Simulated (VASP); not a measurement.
# TaReSe4 (P-6m2) in VASP: notebook, part 2 of 2

VASP 6.6.1. Earlier steps stand in the parts before.

### Step 5. The runs side by side

| cell | gap on the mesh (eV) | pressure (GPa) | largest force (eV/Å) |
| --- | --- | --- | --- |
| P-6m2, 20.92 Å³/atom | none | 2.8 | 0.56 |
| P-6m2, 21.36 Å³/atom | none | 0.0 | 0.24 |
| P-6m2, 21.81 Å³/atom | none | -2.5 | 0.23 |

Alike in all rows: task single point; level PBEsol; potentials or basis VASP PAW PBE potentials, release 64 (Ta_pv, Re, Se); no spin polarisation; k mesh 8 × 8 × 2; cutoff (eV) 520; smearing gaussian 0.1 eV.

Every run on the cell as given and a fine mesh finds a metal.

Caveats: the PAW data sets were made with another functional, which shifts forces and pressure a little; this functional lacks dispersion, which binds the layers, so the pressure and a relaxed spacing across them are unreliable.

Total energies depend on the potentials used, so only differences within one code and one set of settings carry meaning.

Timing: 3 timed runs behind this (PBEsol single point; inputs of 6 atoms) needed 89 s to 1.8 min of wall time each, on one MPI rank of Intel Xeon 6975P-C (Granite Rapids). Launch command: `mpirun -np 1 vasp_std > vasp.out`. The hosts were shared, so the times are rough.
